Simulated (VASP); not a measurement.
# Si16C15O (a cell with a defect) in VASP: a series of runs

The runs below take Si16C15O (a cell with a defect) through single point, with PBE.

All numbers are computed with VASP 6.6.1; they aren't measurements. Logs are shortened: lines on timing, memory, paths and dates and some standing lists are left out, and cuts for length are marked.

## (1) The cell of the first run

The cell holds a defect, 32 atoms: a = 7.586 Å, b = 7.586 Å, c = 7.586 Å, α = 109.47°, β = 109.47°, γ = 109.47°.

## (2) Single point, PBE, collinear spin

Contents of INCAR:

```
ALGO = Normal
EDIFF = 1E-6
ENCUT = 520
GGA = PE
GGA_COMPAT = False
ISIF = 2
ISMEAR = -1
ISPIN = 2
LASPH = True
LCHARG = False
LORBIT = 11
LREAL = Auto
LWAVE = False
MAGMOM = 0.01 0.01 0.01 0.01 0.01 0.02 0.01 0.01 0.02 0.02 0.01 0.01 0.01 0.01 0.02 0.01 -0.01 0.02 -0.01 0.02 -0.01 -0.01 -0.01 -0.01 -0.01 -0.01 0.02 -0.01 -0.01 -0.01 -0.01 0.02
NBANDS = 91
NELECT = 129.0
NELM = 200
NUPDOWN = 1.0
PREC = Accurate
SIGMA = 0.01
```

Contents of KPOINTS:

```
k-points
0
Gamma
  1 1 1
```

Contents of POSCAR:

```
Si16C15O
1.0
   -4.3797049987      4.3797049987     -4.3797049987
    4.3797049987      4.3797049987      4.3797049987
    4.3797049987     -4.3797049987     -4.3797049987
Si C O
16 15 1
Direct
    0.0005221535      0.0007175132      0.7486525485
   -0.0001181370      0.2500992892      0.4986416493
   -0.0001094531      0.5004008441      0.2483330398
    0.0005182426      0.7504122405     -0.0010410464
    0.2498952708     -0.0002232379      0.4976973079
    0.2353563641      0.2500774459      0.2483288973
    0.2498910626      0.4994552118     -0.0019895337
    0.2508466865      0.7504263520      0.7486634936
    0.5001933985     -0.0147393308      0.2483304207
    0.5002067308      0.2501016071     -0.0165264717
    0.5002051711      0.5003979610      0.7479944347
    0.5002041483      0.7497587138      0.4986394220
    0.7495601913     -0.0002170815     -0.0019830175
    0.7505134498      0.2500874886      0.7480007875
    0.7650523511      0.5149295439      0.5131634647
    0.7505172233      0.7497688393      0.2483231022
    0.0007801494     -0.0000303531     -0.0017927730
    0.0002049497      0.2500928679      0.7483278395
   -0.0003663107      0.4993997445      0.4976308012
    0.0002033954      0.7500951833      0.2483265732
    0.2500840804     -0.0000250576      0.7489195214
    0.2509055263      0.2500891346      0.4984477662
    0.2509147984      0.5002011397      0.2483219658
    0.2500804805      0.7506791298     -0.0017892597
    0.5002032385      0.0007871741      0.4984460706
    0.5002080354      0.5002189239     -0.0009753188
    0.5002042334      0.7500948988      0.7483252729
    0.7503160953      0.0008076602      0.2483309669
    0.7503266147      0.2500989176     -0.0009640595
    0.7494933361      0.4993778142      0.7477314430
    0.7494979365      0.7495006643      0.4976168450
    0.5001917042      0.2500629695      0.2483433782
```

Potentials or basis: VASP PAW PBE potentials, release 64 (Si, C, O).

On the command line:

```bash
$ cat potpaw_PBE.64/Si/POTCAR potpaw_PBE.64/C/POTCAR potpaw_PBE.64/O/POTCAR > POTCAR
$ mpirun -np 1 vasp_gam > vasp.out
```

OUTCAR:

```text
EDIFF = 1E-6
   ENCUT = 520
   GGA = PE
   ISIF = 2
   ISMEAR = -1
   ISPIN = 2
   LASPH = True
   LORBIT = 11
   LREAL = Auto
   NELECT = 129.0
   NELM = 200
   NUPDOWN = 1.0
   PREC = Accurate

 ion  position               nearest neighbor table
   1  0.001  0.001  0.749-  18 1.89  17 1.89  21 1.89  31 1.90  15 3.01   7 3.09  14 3.09   2 3.09
                             6 3.10  10 3.10  12 3.10  13 3.10   5 3.10  16 3.10   4 3.10   8 3.10
   2  1.000  0.250  0.499-  18 1.89  19 1.89  28 1.89  22 1.90   6 3.01  14 3.09   7 3.09   1 3.09
                            15 3.10   9 3.10  11 3.10   8 3.10  16 3.10   5 3.10   3 3.10  13 3.10
   3  1.000  0.500  0.248-  20 1.89  19 1.89  29 1.89  23 1.90   6 3.01  16 3.09   5 3.09   4 3.09
                            15 3.10  10 3.10  12 3.10   7 3.10   8 3.10  14 3.10   2 3.10  13 3.10
   4  0.001  0.750  0.999-  20 1.89  17 1.89  24 1.89  30 1.90  15 3.01   5 3.09  16 3.09   3 3.09
                             6 3.10   9 3.10  11 3.10  14 3.10  13 3.10   7 3.10   1 3.10   8 3.10
   5  0.250  1.000  0.498-  20 1.89  25 1.89  22 1.89  21 1.90  10 3.01   4 3.09   3 3.09  16 3.09
                             9 3.10   6 3.10   8 3.10  12 3.10   1 3.10   2 3.10  14 3.10  11 3.10
   6  0.235  0.250  0.248-  22 1.86  17 1.86  23 1.86  32 2.01   2 3.01   3 3.01  13 3.01   4 3.10
                            11 3.10   5 3.10   1 3.10  12 3.10   7 3.10
   7  0.250  0.499  0.998-  18 1.89  23 1.89  26 1.89  24 1.90   9 3.01   1 3.09   2 3.09  14 3.09
                            10 3.10   6 3.10   8 3.10   3 3.10   4 3.10  11 3.10  16 3.10  12 3.10
   8  0.251  0.750  0.749-  27 1.89  21 1.89  24 1.89  19 1.90  15 3.01  13 3.09  12 3.09  11 3.09
                             9 3.10  10 3.10   5 3.10   7 3.10   2 3.10   3 3.10   1 3.10   4 3.10
   9  0.500  0.985  0.248-  25 1.86  24 1.86  28 1.86  32 2.01   7 3.01  12 3.01  16 3.01   5 3.10
[... 17 lines left out ...]
  19  1.000  0.499  0.498-  15 1.86   3 1.89   2 1.89   8 1.90
  20  0.000  0.750  0.248-  16 1.89   4 1.89   5 1.89   3 1.89
  21  0.250  1.000  0.749-  10 1.86   8 1.89   1 1.89   5 1.90
  22  0.251  0.250  0.498-   6 1.86  11 1.89   5 1.89   2 1.90
[... 8 lines left out ...]
  31  0.749  0.750  0.498-  15 1.86  12 1.89  16 1.89   1 1.90
  32  0.500  0.250  0.248-   9 2.01   6 2.01  15 2.01  10 2.01

  LATTYP: Found a body centered cubic cell.
 ALAT       =     8.7594099974

  Lattice vectors:

 A1 = (  -4.3797049987,   4.3797049987,  -4.3797049987)
 A2 = (   4.3797049987,   4.3797049987,   4.3797049987)
 A3 = (   4.3797049987,  -4.3797049987,  -4.3797049987)

Analysis of symmetry for initial positions (statically):
=====================================================================
 Subroutine PRICEL returns:
 Original cell was already a primitive cell.

 Routine SETGRP: Setting up the symmetry group for a
 body centered cubic supercell.

 Subroutine GETGRP returns: Found  1 space group operations
 (whereof  1 operations were pure point group operations)
 out of a pool of 48 trial point group operations.

The static configuration has the point symmetry C_1 .

Analysis of symmetry for dynamics (positions and initial velocities):
=====================================================================
 Subroutine PRICEL returns:
 Original cell was already a primitive cell.

 Routine SETGRP: Setting up the symmetry group for a
 body centered cubic supercell.

 Subroutine GETGRP returns: Found  1 space group operations
 (whereof  1 operations were pure point group operations)
 out of a pool of 48 trial point group operations.

The dynamic configuration has the point symmetry C_1 .

Analysis of structural, dynamic, and magnetic symmetry:
=====================================================================
 Subroutine PRICEL returns:
 Original cell was already a primitive cell.

 Routine SETGRP: Setting up the symmetry group for a
 body centered cubic supercell.

 Subroutine GETGRP returns: Found  1 space group operations
 (whereof  1 operations were pure point group operations)
 out of a pool of 48 trial point group operations.

The overall configuration has the point symmetry C_1 .

 Subroutine INISYM returns: Found  1 space group operations
 (whereof  1 operations are pure point group operations),
 and found     1 'primitive' translations

----------------------------------------------------------------------------------------

                                     Primitive cell

  volume of cell :     336.0428

  direct lattice vectors                    reciprocal lattice vectors
    -4.379704999  4.379704999 -4.379704999     0.000000000  0.114162940 -0.114162940
     4.379704999  4.379704999  4.379704999     0.114162940  0.114162940  0.000000000
     4.379704999 -4.379704999 -4.379704999     0.114162940  0.000000000 -0.114162940

  length of vectors
     7.585871580  7.585871580  7.585871580     0.161450778  0.161450778  0.161450778

  position of ions in fractional coordinates (direct lattice)
[... 100 lines left out ...]
   dimension x,y,z NGX =    56 NGY =   56 NGZ =   56
   dimension x,y,z NGXF=   112 NGYF=  112 NGZF=  112
   ions per type =              16  15   1
   NGX,Y,Z   is equivalent  to a cutoff of  12.27, 12.27, 12.27 a.u.
   NGXF,Y,Z  is equivalent  to a cutoff of  24.55, 24.55, 24.55 a.u.
 SYSTEM =  unknown system
   PREC   = accura    normal or accurate (medium, high low for compatibility)
   ISTART =      0    job   : 0-new  1-cont  2-samecut
   ICHARG =      2    charge: 1-file 2-atom 10-const
   ISPIN  =      2    spin polarized calculation?
   LNONCOLLINEAR =      F non collinear calculations
   LSORBIT =      F    spin-orbit coupling
   LASPH  =      T    aspherical Exc in radial PAW
   ENCUT  =  520.0 eV  38.22 Ry    6.18 a.u.  14.10 14.10 14.10*2*pi/ulx,y,z
   NELM   =    200;   NELMIN=  2; NELMDL= -5     # of ELM steps
   EDIFF  = 0.1E-05   stopping-criterion for ELM
   LREAL  =      T    real-space projection
   EDIFFG = 0.1E-04   stopping-criterion for IOM
   NSW    =      0    number of steps for IOM
   IBRION =     -1    ionic relax: 0-MD 1-quasi-New 2-CG
   NFREE  =      0    steps in history (QN), initial steepest desc. (CG)
   ISIF   =      2    stress and relaxation
   ISYM   =      2    0-nonsym 1-usesym 2-fastsym
   POTIM  = 0.5000    time-step for ionic-motion
   TEBEG  =    0.0;   TEEND  =   0.0 temperature during run
   PSTRESS=    0.0 pullay stress
   NELECT =     129.0000    total number of electrons
   NUPDOWN=       1.0000    fix difference up-down
   EMIN   =  10.00;   EMAX   =-10.00  energy-range for DOS
   EFERMI =   0.00;   METHOD = LEGACY
   ISMEAR =    -1;   SIGMA  =   0.01  broadening in eV -4-tet -1-fermi 0-gaus
   EFERMI_NEDOS =   21; number of points for ismear=-14 and -15
   IALGO  =     38    algorithm
   IMIX   =      4    mixing-type and parameters
     AMIX     =   0.40;   BMIX     =  1.00
     AMIX_MAG =   1.60;   BMIX_MAG =  1.00
  volume/ion in A,a.u.               =      10.50        70.87
  Fermi-wavevector in a.u.,A,eV,Ry     =   1.189798  2.248392 19.260668  1.415619
  Thomas-Fermi vector in A             =   2.325897
   LORBIT       =     11    0 simple, 1 ext, 2 COOP (PROOUT), +10 PAW based schemes
   GGA     = PE    functional components
   LHFCALC =     F    Hartree Fock is set to
   AEXX    =    0.0000 exact exchange contribution
   IVDW    =     0    specifies the selected vdW correction
   LEPSILON=     F    determine dielectric tensor
   LRPA    =     F    only Hartree local field effects (RPA)
 spin polarized calculation
  energy-cutoff  :      520.00
  volume of cell :      336.04
 maximum number of plane-waves:      4475
   NGX = 29   NGY = 29   NGZ = 29

 number of electron     128.9999993 magnetization       1.0000296

 Free energy of the ion-electron system (eV)
  ---------------------------------------------------
  ext. energy  EPLUGINS =         0.00000000
  ---------------------------------------------------
  free energy    TOTEN  =      -244.51985203 eV

  energy without entropy =     -244.51985203  energy(sigma->0) =     -244.51985203

 E-fermi :   8.1127     XC(G=0): -11.2352

 val. band max:        8.4432930101   @ k =   0.0000   0.0000   0.0000
 cond. band min:       8.8180698709   @ k =   0.0000   0.0000   0.0000
 fundamental gap:      0.3747768608
 Fermi energy:         8.7472921514

 spin component 1

 k-point     1 :       0.0000    0.0000    0.0000
  band No.  band energies     occupation
      1     -12.5656      1.00000
      2      -7.0969      1.00000
      3      -4.5125      1.00000
      4      -4.5124      1.00000
      5      -4.5123      1.00000
      6      -4.3217      1.00000
[... 68 lines left out ...]
     75      13.4113      0.00000
     76      13.4114      0.00000
 Fermi energy:         8.1127446027

 spin component 2

 k-point     1 :       0.0000    0.0000    0.0000
  band No.  band energies     occupation
      1     -12.5153      1.00000
      2      -7.0535      1.00000
      3      -4.4709      1.00000
      4      -4.4708      1.00000
      5      -4.4707      1.00000
      6      -4.2868      1.00000
[... 68 lines left out ...]
     75      13.5062      0.00000
     76      13.5063      0.00000
 [bands above 76 left out]

------------------------ aborting loop because EDIFF is reached ----------------------------------------

  FORCE on cell =-STRESS in cart. coord.  units (eV):
  Direction    XX          YY          ZZ          XY          YZ          ZX
  --------------------------------------------------------------------------------------
  -------------------------------------------------------------------------------------
  Total      -10.7447119    -10.7414867    -10.7480797      0.0090319     -0.0116443      0.0071070
  in kB      -51.2283995    -51.2130225    -51.2444567      0.0430620     -0.0555172      0.0338848
  external PRESSURE =     -51.2286262 kB  Pullay stress =       0.0000000 kB

 VOLUME and BASIS-vectors are now :
 -----------------------------------------------------------------------------
  energy-cutoff  :      520.00
  volume of cell :      336.04
      direct lattice vectors                 reciprocal lattice vectors
    -4.379704999  4.379704999 -4.379704999     0.000000000  0.114162940 -0.114162940
     4.379704999  4.379704999  4.379704999     0.114162940  0.114162940  0.000000000
     4.379704999 -4.379704999 -4.379704999     0.114162940  0.000000000 -0.114162940

 POSITION                                       TOTAL-FORCE (eV/Angst)
 -----------------------------------------------------------------------------------
      3.27973     -3.27345     -3.27802        -0.178948     -0.181751     -0.165793
     -1.09992      3.29065     -5.46773        -0.179304      0.179117      0.163999
     -1.09999      5.48321     -3.27524        -0.178621     -0.165488     -0.181484
      7.65946     -1.08629     -1.09083        -0.179920      0.163750      0.179183
      5.46403      3.29343      1.10449         0.183175      0.161978     -0.182652
      1.15208      1.03845     -1.02313         0.506146     -0.505363      0.502900
[... 24 lines left out ...]
      2.17943      4.38576     -2.17940        -0.165455     -0.166798      0.045903
     -0.00782      2.19822     -2.18316         0.001653     -0.000351     -0.001884
 -----------------------------------------------------------------------------------
    total drift:                               -0.015395      0.013265      0.016952

  FREE ENERGIE OF THE ION-ELECTRON SYSTEM (eV)
  ---------------------------------------------------
  free  energy   TOTEN  =      -244.5198520277 eV

  energy  without entropy=     -244.5198520277  energy(sigma->0) =     -244.51985203

 total charge

# of ion       s       p       d       tot
------------------------------------------
    1        0.696   0.954   0.000   1.651
    2        0.696   0.954   0.000   1.651
    3        0.696   0.954   0.000   1.651
    4        0.696   0.954   0.000   1.651
    5        0.696   0.954   0.000   1.651
    6        0.713   0.903   0.000   1.616
[... 24 lines left out ...]
   31        0.820   1.716   0.000   2.535
   32        1.564   3.466   0.000   5.030
--------------------------------------------------
tot         25.105  44.243   0.000  69.348

 magnetization (x)

# of ion       s       p       d       tot
------------------------------------------
    1       -0.000   0.006   0.000   0.006
    2       -0.000   0.006   0.000   0.006
    3       -0.000   0.006   0.000   0.006
    4       -0.000   0.006   0.000   0.006
    5       -0.000   0.006   0.000   0.006
    6        0.003   0.031   0.000   0.035
[... 24 lines left out ...]
   31       -0.001  -0.006   0.000  -0.007
   32        0.024  -0.004   0.000   0.021
--------------------------------------------------
tot          0.074   0.123   0.000   0.197
```

It took 2.5 min on 1 thread of Intel Xeon (Emerald Rapids), shared host; peak memory 0.54 GiB.

Results:

| Property | Result |
| --- | --- |
| Free energy | -244.5199 eV |
| Largest force | 0.875 eV/Å |
| Net moment | 1.00 μB per cell |
| Site moments | Si +0.01, +0.04, +0.03 (each value once); C -0.01, +0.02 (each value once); O +0.02 μB |
| Valence electrons inside the program's atomic spheres | Si 1.65, 1.62 (each value once); C 2.54; O 5.03 |

Forces in eV/Å, atoms in the order of the input:
```
Si  -0.179 -0.182 -0.166
Si  -0.179  0.179  0.164
Si  -0.179 -0.165 -0.181
Si  -0.180  0.164  0.179
Si   0.183  0.162 -0.183
Si   0.506 -0.505  0.503
Si   0.183  0.179 -0.167
Si   0.166 -0.183  0.180
Si  -0.503 -0.506 -0.506
Si  -0.504  0.503  0.503
Si  -0.161 -0.183 -0.183
Si  -0.164  0.180  0.180
Si   0.166  0.179 -0.183
Si   0.184 -0.183  0.163
Si   0.508  0.502 -0.506
Si   0.184 -0.166  0.180
C   -0.046  0.164 -0.166
C   -0.005  0.004  0.004
C   -0.046 -0.167  0.166
C   -0.005  0.004  0.003
C    0.158 -0.040 -0.160
C   -0.165  0.165 -0.048
C   -0.164  0.045 -0.166
C    0.166  0.163  0.047
C    0.047  0.166  0.167
C    0.042 -0.158 -0.160
C   -0.005  0.004  0.003
C    0.166  0.046  0.165
C    0.159 -0.157 -0.043
C   -0.168 -0.046  0.167
C   -0.165 -0.167  0.046
O    0.002  0.000 -0.002
```

Caveat: the k points lie up to 1.01 Å⁻¹ apart, too coarse for converged energies, forces and pressures; the cell carries a net charge on a neutralising background, which shifts energy and pressure; the cell is charged against a uniform background, so pressure and absolute levels hang on convention; the total moment is fixed, so each spin has its own Fermi level and the state may be an excited one.

(Continued in part 2 of 2.)
